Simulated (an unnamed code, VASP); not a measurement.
## CdCl2 in two plane-wave programs

Aim: how closely do two programs agree when they are given the same cell, functional and k mesh? The cell comes out of the VASP series on this material, whose earlier steps may have relaxed, scaled or displaced it; both programs get it as it stands.

Method: plane waves, with VASP 6.6.1 beside it; zone-centre phonons at PBEsol and band structure at HSE06, in the unnamed code.

## (1) The starting structure

It takes space group P-4m2 (No. 115, tetragonal). Conventional cell: a = 4.077 Å, b = 4.077 Å, c = 5.347 Å, α = 90.00°, β = 90.00°, γ = 90.00°. Cd has 4 Cl at 2.48 Å nearest. Cl has 2 Cd at 2.48 Å nearest. Farther neighbours and most contacts between anions are not listed.

## (2) the unnamed code: zone-centre phonons, PBEsol

The unnamed code runs on its default PAW (the set named soft_2) files.

Second derivatives magnify differences that forces hide, and they need a tight electronic threshold.

Contents of input.yaml:

```yaml
crystal:
  lattice:
    - [4.077076, 0.0, 0.0]
    - [0.0, 4.077076, 0.0]
    - [0.0, 0.0, 5.346556]
  atoms:
    - { symbol: Cd, position: [0.5, 0.5, 0.5] }
    - { symbol: Cl, position: [0.0, 0.5, 0.235456928] }
    - { symbol: Cl, position: [0.5, 0.0, 0.764543072] }
hamiltonian:
  xc: pbesol
  pseudopotentials: { kind: paw }
kpoints:
  mp_grid: { grid: [10, 10, 8] }
scf:
  occupations: { method: fixed }
phonons:
  method: dfpt
  qpoints: [[0, 0, 0]]
  dielectric: true
  rigid_motions: translations
```

Started as:

```bash
$ dft run input.yaml --threads 4 --pin off --max-ram 9216MiB --backend cpu --events-out ev --progress --plain --runs-dir out
```

Numbers of over 12 decimals in the logs are rounded to 6 here.

Log:

```text
Engine: dft, aarch64-unknown-linux-gnu
Pseudopotentials: kind: paw
Pseudopotential: Cd, paw, valence charge 20, recommended cutoff 420 eV (normal), Cd.paw
Pseudopotential: Cl, paw, valence charge 7, recommended cutoff 420 eV (normal), Cl.paw
Functional definition: PBEsol
  exchange = pbesol_x
  correlation = pbesol_c
Crystal: 3 atoms, lattice volume = 88.873 Å³
Basis set: ecut = 420 eV, 1753 PW (Γ), exchange–correlation on 60×60×72 points (8 copies of the dense FFT grid, shifted against one another)
Bands: 21, of which v1, the nominal top of the filled ones, is band 17 counted from 1 (16 counted from 0)
Symmetry: 8 space group operations
k-points: 404 of 800 (irreducible under 1 space group operation, time reversal used)
Non-local potential: Cd, projectors of the file, l = 0: 3, l = 1: 2, l = 2: 2, l = 3: 1
Non-local potential: Cl, projectors of the file, l = 0: 2, l = 1: 2, l = 2: 2
PAW form: soft (Blöchl's): semilocal exchange-correlation on the pseudo side does not see the compensation charge
PAW frozen core: Cd, regenerated for the run's functional, and the local potential with it (the file was generated under x = pbe(κ = 0.804, μ = 0.219515), c = pbe(β = 0.066725))
PAW frozen core: Cl, regenerated for the run's functional, and the local potential with it (the file was generated under x = pbe(κ = 0.804, μ = 0.219515), c = pbe(β = 0.066725))
PAW one-centre angular grid: Cd, 590 points (default); XC on 64 Gauss nodes
PAW one-centre angular grid: Cl, 110 points (default); XC on 64 Gauss nodes
Initial density: superposition of atomic densities (neutral atoms: chi_scale 0, normalization atom), corrected by the library's trained network
Initial wavefunctions: pseudopotential atomic-orbital guess
Functional: x = pbesol(κ = 0.804, μ = 0.123457), c = pbesol(β = 0.046)
SCF iter   1: F=—  HF=-10308.684004 eV  |F-HF|=—  |Δ(HF+E_count)|=         —  Δρ=3.84e-3  dr2=1.63e-2  ethr=1.77e-3  ⟨swp⟩=4.5  Hψ=34292  notcnv=0  defer=696
preconditioner: auto → Resta (q_TF=auto, 2.325 Å⁻¹)  ε∞=3.7  [insulator: Δε(μ)=2.922 eV  Ē_g=12.240 eV  n_scr=18 (ndim 8)  ℏωp=20.1 eV  f_vac=0.197  ε∞_Penn≈3.7]
SCF iter   2: F=—  HF=-10308.680314 eV  |F-HF|=—  |Δ(HF+E_count)|=   3.69e-3  Δρ=1.46e-3  dr2=2.46e-3  ethr=4.80e-5  ⟨swp⟩=2.6  Hψ=16766  notcnv=0  defer=803
SCF iter   3: F=—  HF=-10308.679806 eV  |F-HF|=—  |Δ(HF+E_count)|=   5.08e-4  Δρ=3.61e-4  dr2=9.05e-5  ethr=7.24e-6  ⟨swp⟩=2.2  Hψ=12632  notcnv=0  defer=803
SCF iter   4: F=—  HF=-10308.679861 eV  |F-HF|=—  |Δ(HF+E_count)|=   5.58e-5  Δρ=1.09e-4  dr2=1.88e-5  ethr=2.66e-7  ⟨swp⟩=2.3  Hψ=12663  notcnv=0  defer=803
SCF iter   5: F=—  HF=-10308.679849 eV  |F-HF|=—  |Δ(HF+E_count)|=   1.23e-5  Δρ=3.51e-5  dr2=1.40e-6  ethr=5.54e-8  ⟨swp⟩=2.6  Hψ=12819  notcnv=0  defer=36
SCF iter   6: F=—  HF=-10308.679865 eV  |F-HF|=—  |Δ(HF+E_count)|=   1.63e-5  Δρ=1.62e-5  dr2=2.03e-7  ethr=4.10e-9  ⟨swp⟩=2.0  Hψ=13872  notcnv=0  defer=1
SCF iter   7: F=—  HF=-10308.679866 eV  |F-HF|=—  |Δ(HF+E_count)|=   2.49e-7  Δρ=3.29e-6  dr2=1.36e-8  ethr=5.98e-10  ⟨swp⟩=2.0  Hψ=13656  notcnv=0  defer=1
SCF iter   8: F=—  HF=-10308.679866 eV  |F-HF|=—  |Δ(HF+E_count)|=   2.54e-8  Δρ=6.77e-7  dr2=3.76e-10  ethr=4.00e-11  ⟨swp⟩=2.0  Hψ=13012  notcnv=0  defer=1
SCF iter   9: F=-10308.679866 eV  HF=-10308.679866 eV  |F-HF|=3.64e-11  |Δ(HF+E_count)|=   1.82e-9  Δρ=1.52e-7  dr2=3.14e-11  ethr=1.00e-12  ⟨swp⟩=8.5  Hψ=52228  notcnv=0
SCF 1 converged in 9 iterations: F = -10308.679866 eV  dr2 = 3.14e-11
  greatest PAW one-centre occupation: 1.000 electrons in one spin orbital (limit 2), on the Cd atom at site 0 (counted from 0), in its partial waves of l = 0
DFPT response loops at Γ: preconditioner auto → none (the input reference at scf.mixing.eps_inf says where Resta's filter doesn't serve); β = 0.50; Broyden in place of MSR1
── the response to a field inside a basis, on 10×10×8 k-points: an SCF that follows is theirs, and a resumed run solves both again ──
Bands: 18, of which v1, the nominal top of the filled ones, is band 17 counted from 1 (16 counted from 0)
k-points: 60 of 800 (time reversal used)
Initial density: handed on by an earlier stage of this run
Initial wavefunctions: pseudopotential atomic-orbital guess (no wavefunctions were taken with the density)
Eigensolver: Dense (60 Hₖ)
SCF iter   1: F=—  HF=-10308.674587 eV  |F-HF|=—  |Δ(HF+E_count)|=         —  Δρ=2.03e-4  dr2=5.44e-6  ethr=1.00e-1
preconditioner: auto → Resta (q_TF=auto, 2.325 Å⁻¹)  ε∞=5.1  [insulator: Δε(μ)=3.175 eV  Ē_g=9.865 eV  n_scr=18 (ndim 8)  ℏωp=20.1 eV  f_vac=0.189  ε∞_Penn≈5.1]
SCF iter   2: F=—  HF=-10308.674590 eV  |F-HF|=—  |Δ(HF+E_count)|=   3.09e-6  Δρ=9.93e-5  dr2=1.59e-6  ethr=1.60e-8
SCF iter   3: F=-10308.674591 eV  HF=-10308.674591 eV  |F-HF|=6.14e-8  |Δ(HF+E_count)|=   1.69e-6  Δρ=2.28e-5  dr2=7.64e-8  ethr=4.67e-9
SCF 1 converged in 3 iterations: F = -10308.674591 eV  dr2 = 7.64e-8
DFPT response loops at Γ: mixed as the last ones told, above
SCF converged after 9 iterations
Free energy (F): -10308.679866 eV
Harris-Foulkes:  -10308.679866 eV  (|F-HF|=3.64e-11)
Internal energy: -10308.679866 eV  (E = F + TS)
E sigma→0 (E₀):  -10308.679866 eV
Fermi energy:    2.008405 eV
--- Per-component energies (eV) ---
  E_band       = -630.284228
  E_kinetic    = 824.666850
  E_local      = -5161.319131  (includes V_loc(G=0)·N_el)
  E_nonlocal   = 96.029103
  E_hartree    = 2303.792220
  E_xc         = -385.308972
  E_vxc        = -460.940006  (∫ρ·V_xc dr)
  E_paw        = -5298.780623  (= ΣΔE_a)
  E_vpaw       = -536.305479  (= ΣTr[D̂ρ^β])
  E_aug_tail   = 0.000200  (compensation charges beyond the density's cutoff)
  E_ewald      = -2688.258336
  E_core_change = 0.498824  (= ΣΔE_core)
  E_smearing   = -0.000000  (= −TS)
  E_closure    = 0.000000  (closes the sum)
  Σ components = -10308.679866   (vs F -10308.679866, Δ=0.00e0)
--- Band table (eV; the first three rows and the last of 404) ---
  k-point 0: bands = [... 13 lower, 0.6800, 1.9581, 2.0084, 2.0084, 4.9916, 7.9329, 10.1638, 11.5540]
  k-point 1: bands = [... 13 lower, 0.7123, 1.8402, 1.9721, 1.9721, 5.1803, 7.9622, 10.2401, 11.5753]
  k-point 2: bands = [... 13 lower, 0.7989, 1.5797, 1.8758, 1.8758, 5.6384, 7.9958, 10.4662, 11.6314]
  k-point 403: bands = [... 13 lower, 0.6058, 0.6058, 0.9388, 1.2930, 8.2013, 9.5822, 9.5822, 12.0546]
--- Phonons (Γ-DFPT): 5 representative perturbations + reference, on 404 of 800 k-points (Σ response iterations 16) ---
  k mesh reduced under 1 symmetry operation, with k and −k counted as one. Each operation leaves every solved perturbation unchanged. A smaller set is not considered because the run solves the response to a homogeneous field
  ASR residual: 1.338e-4 → 0.000e0 eV/Å²; symmetrization residual: 1.741e-5 eV/Å²
  ASR residual per site (eV/Å²): 2.05e-5 1.34e-4 1.34e-4
  Γ frequencies (cm⁻¹): 0.00 0.00 0.00 53.08 53.08 206.23 212.85 234.37 234.37
  ε∞ (high-frequency dielectric tensor):
        3.225074     0.000000    -0.000000
        0.000000     3.225074     0.000000
       -0.000000     0.000000     2.881854
  ε⁰ (static dielectric tensor: ions relaxed, cell fixed):
        8.894703     0.000000     0.000000
        0.000000     8.894703    -0.000000
        0.000000    -0.000000     3.633535
  ε⁰ − ε∞ (ionic part):
        5.669629     0.000000     0.000000
        0.000000     5.669629    -0.000000
        0.000000    -0.000000     0.751681
  softest optical mode at Γ: 53.08 cm⁻¹; the repairs (sum rule, projections) moved no ω² at Γ by more than (1.49 cm⁻¹)²
  Born effective charges Z* (e; rows j = field, columns β = displacement):
    site 0:
         2.32934    0.00000    0.00000
         0.00000    2.32934    0.00000
         0.00000    0.00000    1.63534
    site 1:
        -1.77937    0.00000   -0.00000
         0.00000   -0.54997    0.00000
        -0.00000    0.00000   -0.81767
    site 2:
        -0.54997    0.00000    0.00000
         0.00000   -1.77937    0.00000
         0.00000    0.00000   -0.81767
  Z* charge neutrality: 9.023e-4 e pre-enforcement
  solved inside a basis spanned on kpoints, on 10×10×8 k-points, its susceptibility summed on 12×12×10: ε∞ is read to err by 7.2e-3, Z* by 2.1e-2 e (field_mesh: kpoints solves on kpoints); Z* is corrected for what the basis lacks
  optical modes at Γ without the LO–TO term, one row a degenerate level:
      ω (cm⁻¹)  modes    IR ((D/Å)²/amu)
         53.08      2             1.0386
        206.23      1             0.0000
        212.85      1             1.4191
        234.37      2             5.7033
  optical modes at Γ + LO–TO along q̂ = [1.0000, 0.0000, 0.0000]:
      ω (cm⁻¹)  modes    IR ((D/Å)²/amu)
         53.08      1             0.5193
         74.30      1             0.2500
[...]
optical modes at Γ + LO–TO along q̂ = [0.0000, 1.0000, 0.0000]:
      ω (cm⁻¹)  modes    IR ((D/Å)²/amu)
[...]
206.23      1             0.0000
        212.85      1             1.4191
        234.37      1             2.8516
        278.04      1             3.1209
  optical modes at Γ + LO–TO along q̂ = [0.0000, 0.0000, 1.0000]:
      ω (cm⁻¹)  modes    IR ((D/Å)²/amu)
         53.08      2             1.0386
        206.23      1             0.0000
        234.37      2             5.7033
        239.01      1             1.4191
--- Phonons (arbitrary-q DFPT): 1 explicit q-point ---
  q = [0, 0, 0] (of the zone-centre solve; hermiticity 4.81e-6, symmetrization 1.18e-6): -0.00 0.00 0.00 53.08 53.08 206.23 212.85 234.37 234.37
  sum rule: each row above includes the acoustic sum rule's correction from the zone centre's row sums; it moved no ω² by more than (1.01 cm⁻¹)²
```

Elapsed: 5.7 min, on 4 threads of Arm Neoverse N1, shared host; peak memory 2.7 GiB.

In the SCF lines HF is the Harris–Foulkes energy and dr2 the Hartree energy of the density residual, in eV; the loop may stop once dr2 is under the threshold and the program's other checks hold. Hψ counts applications of the Hamiltonian.

(Continued in part 2 of 3.)

[Lines on the potential files, build, host, timing and source positions are cut from VASP's logs without a mark.]

[Logs are printed without paths, hosts, clocks, repeated set-up lines and the standing remarks that a program may print on its own settings, such as how far it seeks lower states.]

[Hosts, paths, dates, database ids (printed as entryN), source tags and the programs' standing remarks are cut or masked in the printed files.]
